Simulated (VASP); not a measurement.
# TaF3 (Pm-3m) in VASP: notebook

One crystal, TaF3, is run at these levels: r2SCAN; tasks: single point.

Program: VASP 6.6.1. These are calculated values, not measurements. Logs are shortened: lines on timing, memory, paths and dates and some standing lists are left out, and cuts for length are marked.

## (1) Starting point

Symmetry: Pm-3m, No. 221, cubic system. The conventional cell has a = 3.901 Å, b = 3.901 Å, c = 3.901 Å, α = 90.00°, β = 90.00°, γ = 90.00°. Ta (site symmetry m-3m) is surrounded by 6 F at 1.95 Å. F (site symmetry 4/mmm) is surrounded by 2 Ta at 1.95 Å.

## (2) Single point, r2SCAN

File INCAR:

```
PREC     = Accurate       # precision mode
ENCUT    = 400            # plane-wave cutoff, eV
EDIFF    = 1E-6           # SCF threshold, eV
ISMEAR   = 0              # smearing method
SIGMA    = 0.05           # smearing width, eV
LREAL    = Auto         
LASPH    = T              # aspherical terms in the spheres
NELM     = 100            # most SCF steps
ALGO     = Normal         # electronic algorithm
ISIF     = 2              # what is computed and relaxed
LWAVE    = F              # write WAVECAR
LCHARG   = F              # write CHGCAR
METAGGA  = R2SCAN         # meta-GGA
LMIXTAU  = T            
NBANDS   = 24             # bands
ADDGRID  = F
```

File KPOINTS:

```
regular mesh
0
Gamma
  4 4 4
```

File POSCAR:

```
TaF3
1.0
    3.9012000000      0.0000000000      0.0000000000
    0.0000000000      3.9012000000      0.0000000000
    0.0000000000      0.0000000000      3.9012000000
Ta F
1 3
Direct
    0.0000000000      0.0000000000      0.0000000000
    0.0000000000      0.0000000000      0.5000000000
    0.0000000000      0.5000000000      0.0000000000
    0.5000000000      0.0000000000      0.0000000000
```

Potentials or basis: VASP PAW PBE potentials, release 64 (Ta_pv, F).

The run is started by

```console
cat potpaw_PBE.64/Ta_pv/POTCAR potpaw_PBE.64/F/POTCAR > POTCAR
mpirun -np 1 vasp_std > vasp.out
```

OUTCAR:

```text
PREC = Accurate
   ENCUT = 400
   EDIFF = 1E-6
   ISMEAR = 0
   LREAL = Auto
   LASPH = T
   NELM = 100
   ISIF = 2
   METAGGA = R2SCAN

 Found     10 irreducible k-points:

 Following reciprocal coordinates:
            Coordinates               Weight
  0.000000  0.000000  0.000000      1.000000
  0.250000  0.000000  0.000000      6.000000
  0.500000  0.000000  0.000000      3.000000
  0.250000  0.250000  0.000000     12.000000
  0.500000  0.250000  0.000000     12.000000
  0.500000  0.500000  0.000000      3.000000
   k-points           NKPTS =     10   k-points in BZ     NKDIM =     10   number of bands    NBANDS=     24
   number of dos      NEDOS =    301   number of ions     NIONS =      4
   total plane-waves  NPLWV =  21952
   dimension x,y,z NGX =    28 NGY =   28 NGZ =   28
   dimension x,y,z NGXF=    56 NGYF=   56 NGZF=   56
   ions per type =               1   3
   NGX,Y,Z   is equivalent  to a cutoff of  11.93, 11.93, 11.93 a.u.
   NGXF,Y,Z  is equivalent  to a cutoff of  23.86, 23.86, 23.86 a.u.
 SYSTEM =  unknown system
   PREC   = accura    normal or accurate (medium, high low for compatibility)
   ISTART =      0    job   : 0-new  1-cont  2-samecut
   ICHARG =      2    charge: 1-file 2-atom 10-const
   ISPIN  =      1    spin polarized calculation?
   LNONCOLLINEAR =      F non collinear calculations
   LSORBIT =      F    spin-orbit coupling
   LASPH  =      T    aspherical Exc in radial PAW
   ENCUT  =  400.0 eV  29.40 Ry    5.42 a.u.   6.36  6.36  6.36*2*pi/ulx,y,z
   NELM   =    100;   NELMIN=  2; NELMDL= -5     # of ELM steps
   EDIFF  = 0.1E-05   stopping-criterion for ELM
   LREAL  =      T    real-space projection
   EDIFFG = 0.1E-04   stopping-criterion for IOM
   NSW    =      0    number of steps for IOM
   IBRION =     -1    ionic relax: 0-MD 1-quasi-New 2-CG
   NFREE  =      0    steps in history (QN), initial steepest desc. (CG)
   ISIF   =      2    stress and relaxation
   ISYM   =      2    0-nonsym 1-usesym 2-fastsym
   POTIM  = 0.5000    time-step for ionic-motion
   TEBEG  =    0.0;   TEEND  =   0.0 temperature during run
   PSTRESS=    0.0 pullay stress
   NELECT =      32.0000    total number of electrons
   NUPDOWN=      -1.0000    fix difference up-down
   EMIN   =  10.00;   EMAX   =-10.00  energy-range for DOS
   EFERMI =   0.00;   METHOD = LEGACY
   ISMEAR =     0;   SIGMA  =   0.05  broadening in eV -4-tet -1-fermi 0-gaus
   EFERMI_NEDOS =   21; number of points for ismear=-14 and -15
   IALGO  =     38    algorithm
   IMIX   =      4    mixing-type and parameters
     AMIX     =   0.40;   BMIX     =  1.00
     AMIX_MAG =   1.60;   BMIX_MAG =  1.00
  volume/ion in A,a.u.               =      14.84       100.17
  Fermi-wavevector in a.u.,A,eV,Ry     =   1.332273  2.517631 24.149685  1.774952
  Thomas-Fermi vector in A             =   2.461221
   LORBIT       =      0    0 simple, 1 ext, 2 COOP (PROOUT), +10 PAW based schemes
   METAGGA = R2SCAN    functional components
   LHFCALC =     F    Hartree Fock is set to
   AEXX    =    0.0000 exact exchange contribution
   IVDW    =     0    specifies the selected vdW correction
   LEPSILON=     F    determine dielectric tensor
   LRPA    =     F    only Hartree local field effects (RPA)
 non-spin polarized calculation
 Gauss-broadening in eV      SIGMA  =   0.05
  energy-cutoff  :      400.00
  volume of cell :       59.37
 maximum number of plane-waves:      1108
 NGX is ok and might be reduce to    28
   NGX = 13   NGY = 13   NGZ = 13

 number of electron      32.0000063 magnetization

 Free energy of the ion-electron system (eV)
  ---------------------------------------------------
  ext. energy  EPLUGINS =         0.00000000
  ---------------------------------------------------
  free energy    TOTEN  =       -67.57930709 eV

  energy without entropy =      -67.57420854  energy(sigma->0) =      -67.57675781

 E-fermi :   5.1959     XC(G=0):  -9.6136

 val. band max:        4.6437438009   @ k =   0.5000   0.2500   0.0000
 cond. band min:       5.2262270273   @ k =   0.2500   0.2500   0.2500
 fundamental gap:      0.5824832264
 Fermi energy:         5.1959468435

 k-point     1 :       0.0000    0.0000    0.0000
  band No.  band energies     occupation
      1     -33.3978      2.00000
      2     -33.3978      2.00000
      3     -33.3978      2.00000
      4     -25.8584      2.00000
      5     -25.5456      2.00000
      6     -25.5456      2.00000
      7      -5.7958      2.00000
      8      -5.7958      2.00000
      9      -5.7958      2.00000
     10      -4.9057      2.00000
     11      -4.9057      2.00000
     12      -4.9057      2.00000
     13      -4.8577      2.00000
     14      -4.8577      2.00000
     15      -4.8577      2.00000
     16       3.7586      2.00000
     17       3.7586      2.00000
     18       3.7586      2.00000
     19       4.4646      2.00000
     20       7.8324      0.00000
     21       7.8324      0.00000
     22      13.7186      0.00000
     23      13.7186      0.00000
     24      14.1172      0.00000

 k-point     2 :       0.2500    0.0000    0.0000
  band No.  band energies     occupation
      1     -33.6259      2.00000
      2     -33.3947      2.00000
      3     -33.3947      2.00000
      4     -25.7653      2.00000
      5     -25.5523      2.00000
      6     -25.0068      2.00000
      7      -6.9624      2.00000
      8      -5.7758      2.00000
      9      -5.7758      2.00000
     10      -5.3902      2.00000
     11      -5.2232      2.00000
     12      -5.2232      2.00000
     13      -4.9856      2.00000
     14      -4.8705      2.00000
     15      -4.8705      2.00000
     16       3.8015      2.00000
     17       4.5531      2.00000
     18       4.5531      2.00000
     19       5.3352      0.00008
     20       7.8962      0.00000
     21       8.9372      0.00000
     22      11.3730      0.00000
     23      14.1599      0.00000
     24      14.2352      0.00000

 k-point     3 :       0.5000    0.0000    0.0000
  band No.  band energies     occupation
      1     -33.8328      2.00000
      2     -33.3917      2.00000
      3     -33.3917      2.00000
      4     -25.7577      2.00000
      5     -25.5481      2.00000
      6     -24.3698      2.00000
      7      -8.2801      2.00000
      8      -5.6894      2.00000
      9      -5.6894      2.00000
     10      -5.5865      2.00000
     11      -5.5795      2.00000
     12      -5.5795      2.00000
     13      -5.0529      2.00000
     14      -4.8755      2.00000
     15      -4.8755      2.00000
     16       3.8452      2.00000
     17       5.3641      0.00000
     18       5.3641      0.00000
     19       7.2214      0.00000
     20       7.4850      0.00000
     21       7.9561      0.00000
     22      11.4711      0.00000
     23      14.1667      0.00000
     24      14.8547      0.00000

 k-point     4 :       0.2500    0.2500    0.0000
  band No.  band energies     occupation
      1     -33.6240      2.00000
      2     -33.6214      2.00000
      3     -33.3917      2.00000
      4     -25.6654      2.00000
      5     -25.0568      2.00000
      6     -24.9608      2.00000
      7      -6.9682      2.00000
      8      -6.9237      2.00000
      9      -6.1848      2.00000
     10      -5.7563      2.00000
     11      -5.3100      2.00000
     12      -5.2057      2.00000
     13      -5.1672      2.00000
     14      -5.0934      2.00000
     15      -4.6520      2.00000
     16       4.5742      2.00000
     17       4.6218      2.00000
     18       5.2377      0.23816
     19       6.1303      0.00000
     20       8.4988      0.00000
     21       9.9313      0.00000
     22      11.7564      0.00000
     23      11.7842      0.00000
     24      14.1662      0.00000

 k-point     5 :       0.5000    0.2500    0.0000
  band No.  band energies     occupation
      1     -33.8292      2.00000
      2     -33.6196      2.00000
      3     -33.3887      2.00000
      4     -25.6550      2.00000
      5     -25.0094      2.00000
      6     -24.3649      2.00000
      7      -8.2719      2.00000
      8      -6.9215      2.00000
      9      -6.6068      2.00000
     10      -5.6763      2.00000
     11      -5.6047      2.00000
     12      -5.3140      2.00000
     13      -5.1717      2.00000
     14      -5.1452      2.00000
     15      -4.5330      2.00000
     16       4.6437      2.00000
     17       5.4166      0.00000
     18       5.9463      0.00000
     19       7.8259      0.00000
     20       8.0782      0.00000
     21       9.3056      0.00000
     22      11.9150      0.00000
     23      12.8281      0.00000
     24      14.1588      0.00000

 k-point     6 :       0.5000    0.5000    0.0000
  band No.  band energies     occupation
      1     -33.8255      2.00000
      2     -33.8255      2.00000
      3     -33.3856      2.00000
      4     -25.6385      2.00000
      5     -24.3574      2.00000
      6     -24.3574      2.00000
      7      -8.2894      2.00000
      8      -8.2330      2.00000
      9      -7.0488      2.00000
     10      -5.6614      2.00000
     11      -5.6614      2.00000
     12      -5.3496      2.00000
     13      -5.2835      2.00000
     14      -5.2835      2.00000
     15      -4.2449      2.00000
     16       5.4719      0.00000
     17       5.4719      0.00000
     18       6.4936      0.00000
     19       8.6044      0.00000
     20       9.5423      0.00000
     21      10.2402      0.00000
     22      10.2402      0.00000
     23      12.7677      0.00000
     24      13.3021      0.00000

 [... further k-points ...]

------------------------ aborting loop because EDIFF is reached ----------------------------------------

  FORCE on cell =-STRESS in cart. coord.  units (eV):
  Direction    XX          YY          ZZ          XY          YZ          ZX
  --------------------------------------------------------------------------------------
  -------------------------------------------------------------------------------------
  Total        5.3825807      5.3825807      5.3825807      0.0000000     -0.0000000     -0.0000000
  in kB      145.2467714    145.2467714    145.2467714      0.0000000     -0.0000000     -0.0000000
  external PRESSURE =     145.2467714 kB  Pullay stress =       0.0000000 kB

 VOLUME and BASIS-vectors are now :
 -----------------------------------------------------------------------------
  energy-cutoff  :      400.00
  volume of cell :       59.37
      direct lattice vectors                 reciprocal lattice vectors
     3.901200000  0.000000000  0.000000000     0.256331385  0.000000000  0.000000000
     0.000000000  3.901200000  0.000000000     0.000000000  0.256331385  0.000000000
     0.000000000  0.000000000  3.901200000     0.000000000  0.000000000  0.256331385

 POSITION                                       TOTAL-FORCE (eV/Angst)
 -----------------------------------------------------------------------------------
      0.00000      0.00000      0.00000         0.000000      0.000000      0.000000
      0.00000      0.00000      1.95060         0.000000      0.000000      0.000000
      0.00000      1.95060      0.00000         0.000000      0.000000      0.000000
      1.95060      0.00000      0.00000         0.000000      0.000000      0.000000
 -----------------------------------------------------------------------------------
    total drift:                               -0.000000      0.000000     -0.000000

  FREE ENERGIE OF THE ION-ELECTRON SYSTEM (eV)
  ---------------------------------------------------
  free  energy   TOTEN  =       -67.5793070882 eV

  energy  without entropy=      -67.5742085383  energy(sigma->0) =      -67.57675781
```

Run time: 74 s. Hardware: 1 thread of Intel Xeon Platinum 8259CL at 2.50GHz (Skylake/Cascade Lake), shared host; peak memory 0.16 GiB.

The run converged, but some of its settings lie outside the range that counts as converged, so its numbers aren't taken as properties of the crystal.

What came out:

```yaml
Free_energy: -67.5793 eV
Band_gap_on_the_k_mesh: none (metal or under the smearing width)
```

Caveat: the k mesh is coarse (spacing up to 0.40 Å⁻¹), so the values aren't converged; the cutoff is under 1.25 times the usual one of these potentials, so pressure, stress and relaxed cells hold a basis-set (Pulay) error; the PAW data sets were made with another functional, which shifts forces and pressure a little.

## (3) Single point, r2SCAN

INCAR is that of step 2.

KPOINTS is that of step 2.

File POSCAR:

```
TaF3
1.0
    3.9012000000      0.0000000000      0.0000000000
    0.0000000000      3.9012000000      0.0000000000
    0.0000000000      0.0000000000      3.9012000000
Ta F
1 3
Direct
   -0.0141890000     -0.0157530000     -0.0040190000
   -0.0220530000      0.0281520000      0.5166160000
   -0.0254070000      0.5112760000     -0.0133380000
    0.5232240000     -0.0075480000      0.0072360000
```

Potentials or basis: VASP PAW PBE potentials, release 64 (Ta_pv, F).

The run is started by

```console
cat potpaw_PBE.64/Ta_pv/POTCAR potpaw_PBE.64/F/POTCAR > POTCAR
mpirun -np 1 vasp_std > vasp.out
```

It took 4.2 min on 1 thread of Intel Xeon Platinum 8259CL at 2.50GHz (Skylake/Cascade Lake), shared host; peak memory 0.17 GiB.

These settings aren't checked as converged: the numbers below hold their error.

Results:

```yaml
Free_energy: -66.7841 eV
Largest_force: 7.815 eV/Å
Band_gap_on_the_k_mesh: none (metal or under the smearing width)
```

Caveat: the k mesh is coarse (spacing up to 0.40 Å⁻¹), so the values aren't converged; the cutoff is under 1.25 times the usual one of these potentials, so pressure, stress and relaxed cells hold a basis-set (Pulay) error; the PAW data sets were made with another functional, which shifts forces and pressure a little.
